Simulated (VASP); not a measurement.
# Te (P3_121) in VASP: single point with LDA

Aim: the single point of Te with LDA.

All numbers are computed with VASP 6.6.1; they aren't measurements. Logs are shortened: lines on timing, memory, paths and dates and some standing lists are left out, and cuts for length are marked.

### 1 The cell of the first run

The structure is trigonal, space group P3_121 (No. 152). The conventional cell has a = 4.454 Å, b = 4.454 Å, c = 5.924 Å, α = 90.00°, β = 90.00°, γ = 120.00°. Te (site symmetry 2) has 6 Te at 2.89 to 3.45 Å within 3.8 Å.

### 2 Single point, LDA

INCAR reads:

```
SYSTEM = Te
PREC = Accurate ; ENCUT = 520
EDIFF = 1E-6 ; ISMEAR = 0
SIGMA = 0.01 ; LREAL = .FALSE.
LASPH = .TRUE. ; NELM = 100
ALGO = Normal ; ISIF = 2
LWAVE = .FALSE. ; LCHARG = .FALSE.
NBANDS = 16 ; LUSENCCL = .FALSE.
```

KPOINTS reads:

```
regular mesh
0
G
  6 6 4
  0 0 0
```

POSCAR reads:

```
Te
1.0
    4.4540000000      0.0000000000      0.0000000000
   -2.2270000000      3.8572771485      0.0000000000
    0.0000000000      0.0000000000      5.9240000000
Te
3
Direct
    0.2732184752      0.0000000000      0.3333333333
    0.0000000000      0.2732184752      0.6666666667
    0.7267815248      0.7267815248      0.0000000000
```

Potentials or basis: VASP PAW LDA potentials, release 64 (Te).

On the command line:

```bash
$ cat potpaw_LDA.64/Te/POTCAR > POTCAR
$ mpirun -np 1 vasp_std > vasp.out
```

OUTCAR:

```text
SYSTEM = Te
   PREC = Accurate
   ENCUT = 520
   EDIFF = 1E-6
   ISMEAR = 0
   LREAL = .FALSE.
   LASPH = .TRUE.
   NELM = 100
   ISIF = 2

 ion  position               nearest neighbor table
   1  0.273  0.000  0.333-   3 2.89   2 2.89   3 3.45   3 3.45   2 3.45   2 3.45
   2  0.000  0.273  0.667-   3 2.89   1 2.89   3 3.45   3 3.45   1 3.45   1 3.45
   3  0.727  0.727  0.000-   1 2.89   2 2.89   1 3.45   2 3.45   2 3.45   1 3.45

  LATTYP: Found a hexagonal cell.
 ALAT       =     4.4540000000
 C/A-ratio  =     1.3300404131

  Lattice vectors:

 A1 = (   4.4540000000,   0.0000000000,   0.0000000000)
 A2 = (  -2.2270000000,   3.8572771485,   0.0000000000)
 A3 = (   0.0000000000,   0.0000000000,   5.9240000000)

Analysis of symmetry for initial positions (statically):
=====================================================================
 Subroutine PRICEL returns:
 Original cell was already a primitive cell.

 Routine SETGRP: Setting up the symmetry group for a
 hexagonal supercell.

 Subroutine GETGRP returns: Found  6 space group operations
 (whereof  2 operations were pure point group operations)
 out of a pool of 24 trial point group operations.

The static configuration has the point symmetry C_2 .
 The point group associated with its full space group is D_3 .

Analysis of symmetry for dynamics (positions and initial velocities):
=====================================================================
 Subroutine PRICEL returns:
 Original cell was already a primitive cell.

 Routine SETGRP: Setting up the symmetry group for a
 hexagonal supercell.

 Subroutine GETGRP returns: Found  6 space group operations
 (whereof  2 operations were pure point group operations)
 out of a pool of 24 trial point group operations.

The dynamic configuration has the point symmetry C_2 .
 The point group associated with its full space group is D_3 .

 Subroutine INISYM returns: Found  6 space group operations
 (whereof  2 operations are pure point group operations),
 and found     1 'primitive' translations

----------------------------------------------------------------------------------------

                                     Primitive cell

  volume of cell :     101.7762

  direct lattice vectors                    reciprocal lattice vectors
     4.454000000  0.000000000  0.000000000     0.224517288  0.129625117 -0.000000000
    -2.227000000  3.857277149  0.000000000     0.000000000  0.259250233  0.000000000
     0.000000000  0.000000000  5.924000000     0.000000000 -0.000000000  0.168804862

  length of vectors
     4.454000000  4.454000000  5.924000000     0.259250233  0.259250233  0.168804862

  position of ions in fractional coordinates (direct lattice)
     0.273218475  0.000000000  0.333333333
     0.000000000  0.273218475  0.666666667
     0.726781525  0.726781525  0.000000000

  ion indices of the primitive-cell ions
   primitive index   ion index
                 1           1
                 2           2
                 3           3

----------------------------------------------------------------------------------------

 KPOINTS: regular mesh

Automatic generation of k-mesh.
 Grid dimensions read from file:
 generate k-points for:    6    6    4

 Generating k-lattice:

  Cartesian coordinates                     Fractional coordinates (reciprocal lattice)
     0.037419548  0.021604186 -0.000000000     0.166666667  0.000000000  0.000000000
     0.000000000  0.043208372  0.000000000     0.000000000  0.166666667  0.000000000
     0.000000000 -0.000000000  0.042201215     0.000000000  0.000000000  0.250000000

  Length of vectors
     0.043208372  0.043208372  0.042201215

  Shift w.r.t. Gamma in fractional coordinates (k-lattice)
     0.000000000  0.000000000  0.000000000

 Subroutine IBZKPT returns following result:
 ===========================================

 Found     24 irreducible k-points:

 Following reciprocal coordinates:
            Coordinates               Weight
  0.000000  0.000000  0.000000      1.000000
  0.166667  0.000000  0.000000      6.000000
  0.333333  0.000000  0.000000      6.000000
  0.500000  0.000000  0.000000      3.000000
  0.166667  0.166667  0.000000      6.000000
  0.333333  0.166667  0.000000     12.000000
[... 16 lines left out ...]
  0.333333  0.166667  0.500000     12.000000
  0.333333  0.333333  0.500000      2.000000
   k-points           NKPTS =     24   k-points in BZ     NKDIM =     24   number of bands    NBANDS=     16
   number of dos      NEDOS =    301   number of ions     NIONS =      3
   total plane-waves  NPLWV =  62208
   dimension x,y,z NGX =    36 NGY =   36 NGZ =   48
   dimension x,y,z NGXF=    72 NGYF=   72 NGZF=   96
   ions per type =               3
   NGX,Y,Z   is equivalent  to a cutoff of  13.44, 13.44, 13.47 a.u.
   NGXF,Y,Z  is equivalent  to a cutoff of  26.87, 26.87, 26.94 a.u.
 SYSTEM =  Te
   PREC   = accura    normal or accurate (medium, high low for compatibility)
   ISTART =      0    job   : 0-new  1-cont  2-samecut
   ICHARG =      2    charge: 1-file 2-atom 10-const
   ISPIN  =      1    spin polarized calculation?
   LNONCOLLINEAR =      F non collinear calculations
   LSORBIT =      F    spin-orbit coupling
   LASPH  =      T    aspherical Exc in radial PAW
   ENCUT  =  520.0 eV  38.22 Ry    6.18 a.u.   8.28  8.28 11.01*2*pi/ulx,y,z
   NELM   =    100;   NELMIN=  2; NELMDL= -5     # of ELM steps
   EDIFF  = 0.1E-05   stopping-criterion for ELM
   LREAL  =      F    real-space projection
   EDIFFG = 0.1E-04   stopping-criterion for IOM
   NSW    =      0    number of steps for IOM
   IBRION =     -1    ionic relax: 0-MD 1-quasi-New 2-CG
   NFREE  =      0    steps in history (QN), initial steepest desc. (CG)
   ISIF   =      2    stress and relaxation
   ISYM   =      2    0-nonsym 1-usesym 2-fastsym
   POTIM  = 0.5000    time-step for ionic-motion
   TEBEG  =    0.0;   TEEND  =   0.0 temperature during run
   PSTRESS=    0.0 pullay stress
   NELECT =      18.0000    total number of electrons
   NUPDOWN=      -1.0000    fix difference up-down
   EMIN   =  10.00;   EMAX   =-10.00  energy-range for DOS
   EFERMI =   0.00;   METHOD = LEGACY
   ISMEAR =     0;   SIGMA  =   0.01  broadening in eV -4-tet -1-fermi 0-gaus
   EFERMI_NEDOS =   21; number of points for ismear=-14 and -15
   IALGO  =     38    algorithm
   IMIX   =      4    mixing-type and parameters
     AMIX     =   0.40;   BMIX     =  1.00
     AMIX_MAG =   1.60;   BMIX_MAG =  1.00
  volume/ion in A,a.u.               =      33.93       228.94
  Fermi-wavevector in a.u.,A,eV,Ry     =   0.918933  1.736531 11.489263  0.844437
  Thomas-Fermi vector in A             =   2.044070
   LORBIT       =      0    0 simple, 1 ext, 2 COOP (PROOUT), +10 PAW based schemes
   GGA     = CA    functional components
   LHFCALC =     F    Hartree Fock is set to
   AEXX    =    0.0000 exact exchange contribution
   IVDW    =     0    specifies the selected vdW correction
   LEPSILON=     F    determine dielectric tensor
   LRPA    =     F    only Hartree local field effects (RPA)
 non-spin polarized calculation
 Gauss-broadening in eV      SIGMA  =   0.01
  energy-cutoff  :      520.00
  volume of cell :      101.78
 maximum number of plane-waves:      2764
 NGX is ok and might be reduce to    36
   NGX = 17   NGY = 17   NGZ = 23

 number of electron      17.9999999 magnetization

 Free energy of the ion-electron system (eV)
  ---------------------------------------------------
  ext. energy  EPLUGINS =         0.00000000
  ---------------------------------------------------
  free energy    TOTEN  =       -11.34403036 eV

  energy without entropy =      -11.34403036  energy(sigma->0) =      -11.34403036

 E-fermi :   5.8863     XC(G=0):  -9.3116

 val. band max:        5.8182608505   @ k =   0.3333   0.3333   0.5000
 cond. band min:       5.9362913570   @ k =   0.3333   0.3333   0.5000
 fundamental gap:      0.1180305065
 Fermi energy:         5.8862932323

 k-point     1 :       0.0000    0.0000    0.0000
  band No.  band energies     occupation
      1      -7.7970      2.00000
      2      -4.5375      2.00000
      3      -4.5375      2.00000
      4       2.7823      2.00000
      5       3.0898      2.00000
      6       3.0898      2.00000
[... 8 lines left out ...]
     15      11.6853      0.00000
     16      12.0127      0.00000

 k-point     2 :       0.1667    0.0000    0.0000
  band No.  band energies     occupation
      1      -7.6078      2.00000
      2      -4.6048      2.00000
      3      -4.4906      2.00000
      4       1.7061      2.00000
      5       2.3499      2.00000
      6       2.6979      2.00000
[... 8 lines left out ...]
     15      11.8748      0.00000
     16      12.3482      0.00000

 k-point     3 :       0.3333    0.0000    0.0000
  band No.  band energies     occupation
      1      -7.1061      2.00000
      2      -4.9462      2.00000
      3      -4.3818      2.00000
      4       0.9913      2.00000
      5       1.6163      2.00000
      6       2.1908      2.00000
[... 8 lines left out ...]
     15      12.7965      0.00000
     16      13.6741      0.00000

 k-point     4 :       0.5000    0.0000    0.0000
  band No.  band energies     occupation
      1      -6.7022      2.00000
      2      -5.3184      2.00000
      3      -4.3203      2.00000
      4       1.0066      2.00000
      5       1.4144      2.00000
      6       2.1847      2.00000
[... 8 lines left out ...]
     15      14.3135      0.00000
     16      14.6769      0.00000
[... 324 lines left out ...]
 k-point    22 :       0.1667    0.1667    0.5000
  band No.  band energies     occupation
      1      -6.5257      2.00000
      2      -6.4284      2.00000
      3      -3.4904      2.00000
      4       1.2745      2.00000
      5       1.9362      2.00000
      6       2.1137      2.00000
[... 8 lines left out ...]
     15      12.3201      0.00000
     16      12.5232      0.00000

 k-point    23 :       0.3333    0.1667    0.5000
  band No.  band energies     occupation
      1      -6.2205      2.00000
      2      -5.9807      2.00000
      3      -4.1976      2.00000
      4       0.4286      2.00000
      5       1.3612      2.00000
      6       1.5492      2.00000
[... 8 lines left out ...]
     15      12.4950      0.00000
     16      13.2212      0.00000

 k-point    24 :       0.3333    0.3333    0.5000
  band No.  band energies     occupation
      1      -5.9549      2.00000
      2      -5.9549      2.00000
      3      -4.4070      2.00000
      4       0.6590      2.00000
      5       0.7749      2.00000
      6       0.7749      2.00000
[... 8 lines left out ...]
     15      12.1672      0.00000
     16      12.8095      0.00000

------------------------ aborting loop because EDIFF is reached ----------------------------------------

  FORCE on cell =-STRESS in cart. coord.  units (eV):
  Direction    XX          YY          ZZ          XY          YZ          ZX
  --------------------------------------------------------------------------------------
  -------------------------------------------------------------------------------------
  Total       -1.4173511     -1.4173511     -1.4540703      0.0000000      0.0000000      0.0000000
  in kB      -22.3121758    -22.3121758    -22.8902159      0.0000000      0.0000000      0.0000000
  external PRESSURE =     -22.5048558 kB  Pullay stress =       0.0000000 kB

 VOLUME and BASIS-vectors are now :
 -----------------------------------------------------------------------------
  energy-cutoff  :      520.00
  volume of cell :      101.78
      direct lattice vectors                 reciprocal lattice vectors
     4.454000000  0.000000000  0.000000000     0.224517288  0.129625117 -0.000000000
    -2.227000000  3.857277149  0.000000000     0.000000000  0.259250233  0.000000000
     0.000000000  0.000000000  5.924000000     0.000000000 -0.000000000  0.168804862

 POSITION                                       TOTAL-FORCE (eV/Angst)
 -----------------------------------------------------------------------------------
      1.21692      0.00000      1.97467        -0.028846      0.000000      0.000000
     -0.60846      1.05388      3.94933         0.014423     -0.024981      0.000000
      1.61854      2.80340      0.00000         0.014423      0.024981      0.000000
 -----------------------------------------------------------------------------------
    total drift:                                0.000000     -0.000000      0.000000

  FREE ENERGIE OF THE ION-ELECTRON SYSTEM (eV)
  ---------------------------------------------------
  free  energy   TOTEN  =       -11.3440303559 eV

  energy  without entropy=      -11.3440303559  energy(sigma->0) =      -11.34403036
```

Wall time 16 s (1 × NVIDIA H100 80GB with 1 thread of Intel Xeon Platinum 8481C at 2.70GHz (Sapphire Rapids), shared host); peak memory 1.2 GiB.

What came out:

* Free energy: -11.3440 eV
* Pressure: -2.3 GPa
* Largest force: 0.029 eV/Å
* Band gap on the k mesh: 0.12 eV, direct

Forces in eV/Å, atoms in the order of the input:
```
Te  -0.029  0.000  0.000
Te   0.014 -0.025  0.000
Te   0.014  0.025  0.000
```

Levels at points of the mesh, in eV from the valence-band top:
```csv
k point,band 5,band 6,band 7,band 8,band 9,band 10,band 11,band 12,band 13,band 14
"(0.00, 0.00, 0.00)",-2.73,-2.73,-1.70,-1.70,-0.92,0.95,0.95,1.51,4.91,4.91
"(0.50, 0.00, 0.00)",-4.40,-3.63,-3.57,-0.97,-0.78,0.73,0.76,2.79,3.64,7.26
"(0.00, 0.00, 0.50)",-2.66,-2.66,-1.30,-1.00,-1.00,0.33,0.33,0.38,3.96,5.13
"(0.50, 0.00, 0.50)",-3.62,-3.62,-2.51,-2.18,-0.20,0.66,1.93,2.50,4.45,5.10
```

Caveat: spin-orbit coupling is left out, which moves the levels of the heavy elements. A k mesh can miss the band edges.
